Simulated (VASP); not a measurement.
# InRh (P4/mmm) in VASP: a series of runs, part 2 of 2

VASP 6.6.1. The steps go on from the part before.

### 4 Single point, r2SCAN (strain +0.0100 x Voigt [1, 0, 0, 0, 0, 0])

POSCAR reads:

```
InRh
1.0
    3.2279600000      0.0000000000      0.0000000000
    0.0000000000      3.1960000000      0.0000000000
    0.0000000000      0.0000000000      3.1960000000
In Rh
1 1
Direct
    0.5000000000      0.5000000000      0.5000000000
    0.0000000000      0.0000000000      0.0000000000
```

INCAR.step1 reads:

```
  ALGO = Normal
  EDIFF = 1E-4
  ENCUT = 520
  GGA = PE
  ISMEAR = 0
  LASPH = T
  LCHARG = F
  LREAL = F
  LWAVE = T
  NBANDS = 21
  NELM = 80
  PREC = Accurate
  SIGMA = 0.15
```

INCAR.step2 reads:

```
  ALGO = Normal
  EDIFF = 1E-6
  ENCUT = 520
  ISIF = 2
  ISMEAR = 0
  ISTART = 1
  LASPH = T
  LCHARG = T
  LELF = T
  LMIXTAU = T
  LREAL = F
  LVHAR = T
  LWAVE = F
  METAGGA = R2SCAN
  NBANDS = 21
  NELM = 80
  PREC = Accurate
  SIGMA = 0.15
```

KPOINTS reads:

```
k-points
0
Gamma
  16 16 16
```

Potentials or basis: VASP PAW PBE potentials, release 64 (In_d, Rh_pv).

Started as:

```
$ cat potpaw_PBE.64/In_d/POTCAR potpaw_PBE.64/Rh_pv/POTCAR > POTCAR
$ cp INCAR.step1 INCAR
$ mpirun -np 1 vasp_std > vasp.out
$ cp INCAR.step2 INCAR
$ mpirun -np 1 vasp_std > vasp.out
```

OUTCAR:

```text
EDIFF = 1E-6
   ENCUT = 520
   ISIF = 2
   ISMEAR = 0
   ISTART = 1
   LASPH = T
   LREAL = F
   METAGGA = R2SCAN
   NELM = 80
   PREC = Accurate

 ion  position               nearest neighbor table
   1  0.500  0.500  0.500-   2 2.78   2 2.78   2 2.78   2 2.78   2 2.78   2 2.78   2 2.78   2 2.78

   2  0.000  0.000  0.000-   1 2.78   1 2.78   1 2.78   1 2.78   1 2.78   1 2.78   1 2.78   1 2.78

  LATTYP: Found a simple tetragonal cell.
 ALAT       =     3.1960000000
 C/A-ratio  =     1.0100000000

  Lattice vectors:

 A1 = (   0.0000000000,   3.1960000000,   0.0000000000)
 A2 = (   0.0000000000,   0.0000000000,   3.1960000000)
 A3 = (   3.2279600000,   0.0000000000,   0.0000000000)

Analysis of symmetry for initial positions (statically):
=====================================================================
 Subroutine PRICEL returns:
 Original cell was already a primitive cell.

 Routine SETGRP: Setting up the symmetry group for a
 simple tetragonal supercell.

 Subroutine GETGRP returns: Found 16 space group operations
[... 153 lines left out ...]
   NGX = 13   NGY = 11   NGZ = 11

 number of electron      28.0000002 magnetization

 Free energy of the ion-electron system (eV)
  ---------------------------------------------------
  ext. energy  EPLUGINS =         0.00000000
  ---------------------------------------------------
  free energy    TOTEN  =       -47.72638914 eV

  energy without entropy =      -47.71401562  energy(sigma->0) =      -47.72020238

 E-fermi :  11.3810     XC(G=0): -13.8215

 val. band max:       11.3782740892   @ k =   0.5000   0.1250   0.1250
 cond. band min:      11.3830076638   @ k =   0.4375   0.0625   0.0000
 fundamental gap:      0.0047335746
 Fermi energy:        11.3809502197

 k-point     1 :       0.0000    0.0000    0.0000
  band No.  band energies     occupation
      1     -36.1924      2.00000
      2     -36.1924      2.00000
      3     -36.1869      2.00000
      4      -4.2268      2.00000
      5      -4.2073      2.00000
      6      -3.7115      2.00000
[... 565 lines left out ...]
     20      25.1990      0.00000
     21      27.1076      0.00000

 [... further k-points ...]
[... 5 lines left out ...]
  --------------------------------------------------------------------------------------
  -------------------------------------------------------------------------------------
  Total        0.1474151      0.0699422      0.0699422      0.0000000      0.0000000      0.0000000
  in kB        7.1632613      3.3986643      3.3986643      0.0000000      0.0000000      0.0000000
  external PRESSURE =       4.6535300 kB  Pullay stress =       0.0000000 kB

 VOLUME and BASIS-vectors are now :
 -----------------------------------------------------------------------------
  energy-cutoff  :      520.00
  volume of cell :       32.97
      direct lattice vectors                 reciprocal lattice vectors
     3.227960000  0.000000000  0.000000000     0.309793182  0.000000000  0.000000000
     0.000000000  3.196000000  0.000000000     0.000000000  0.312891114  0.000000000
     0.000000000  0.000000000  3.196000000     0.000000000  0.000000000  0.312891114

 POSITION                                       TOTAL-FORCE (eV/Angst)
 -----------------------------------------------------------------------------------
      1.61398      1.59800      1.59800         0.000000      0.000000      0.000000
      0.00000      0.00000      0.00000         0.000000      0.000000      0.000000
 -----------------------------------------------------------------------------------
    total drift:                                0.000000      0.000000     -0.000000

  FREE ENERGIE OF THE ION-ELECTRON SYSTEM (eV)
  ---------------------------------------------------
  free  energy   TOTEN  =       -47.7263891426 eV

  energy  without entropy=      -47.7140156174  energy(sigma->0) =      -47.72020238
```

OSZICAR.step1:

```text
N       E                     dE             d eps       ncg     rms          rms(c)
DAV:   1     0.257115235831E+03    0.25712E+03   -0.15512E+04 18532   0.189E+03
DAV:   2     0.172420665146E+01   -0.25539E+03   -0.24655E+03 17508   0.453E+02
DAV:   3    -0.105435239938E+02   -0.12268E+02   -0.12125E+02 19451   0.104E+02
DAV:   4    -0.108245839258E+02   -0.28106E+00   -0.28091E+00 19658   0.152E+01
DAV:   5    -0.108364741166E+02   -0.11890E-01   -0.11890E-01 24104   0.315E+00    0.786E+00
DAV:   6    -0.106440390605E+02    0.19244E+00   -0.56676E-01 20310   0.913E+00    0.330E+00
DAV:   7    -0.106086150630E+02    0.35424E-01   -0.16339E-01 22199   0.486E+00    0.183E+00
DAV:   8    -0.105969932684E+02    0.11622E-01   -0.42998E-02 22052   0.174E+00    0.437E-01
DAV:   9    -0.105959392220E+02    0.10540E-02   -0.23152E-03 21131   0.664E-01    0.442E-02
DAV:  10    -0.105959367739E+02    0.24482E-05   -0.33092E-05 10535   0.984E-02
   1 F= -.10595937E+02 E0= -.10589192E+02  d E =-.134901E-01
```

Run time: 6.9 min. Hardware: 1 thread of Intel Xeon 8259CL, shared host; peak memory 0.37 GiB.

Results:

| Quantity | Value |
| --- | --- |
| Free energy | -47.7264 eV |
| Pressure | 0.5 GPa |
| Band gap on the k mesh | zero (bands 14 and 15 overlap by 2.22 eV) |

Caveat: the cell differs from its parent crystal (strain +0.0100 x Voigt [1, 0, 0, 0, 0, 0]); the PAW data sets were made with another functional, which shifts forces and pressure a little; spin-orbit coupling is left out, which moves the levels of the heavy elements.

### 5 Overview

```csv
cell,gap on the mesh (eV),pressure (GPa)
"a = 3.260, b = 3.196, c = 3.196 Å, 2 atoms",none,-1.2
"a = 3.212, b = 3.196, c = 3.196 Å, 2 atoms",none,1.3
"a = 3.228, b = 3.196, c = 3.196 Å, 2 atoms",none,0.5
```

Alike in all rows: task single point; level r2SCAN; potentials or basis VASP PAW PBE potentials, release 64 (In_d, Rh_pv); no spin polarisation; k mesh 16 × 16 × 16; cutoff (eV) 520; smearing gaussian 0.15 eV.

Caveats: the PAW data sets were made with another functional, which shifts forces and pressure a little; spin-orbit coupling is left out, which moves the levels of the heavy elements.

Absolute energies hang on the potentials; compare differences alone.
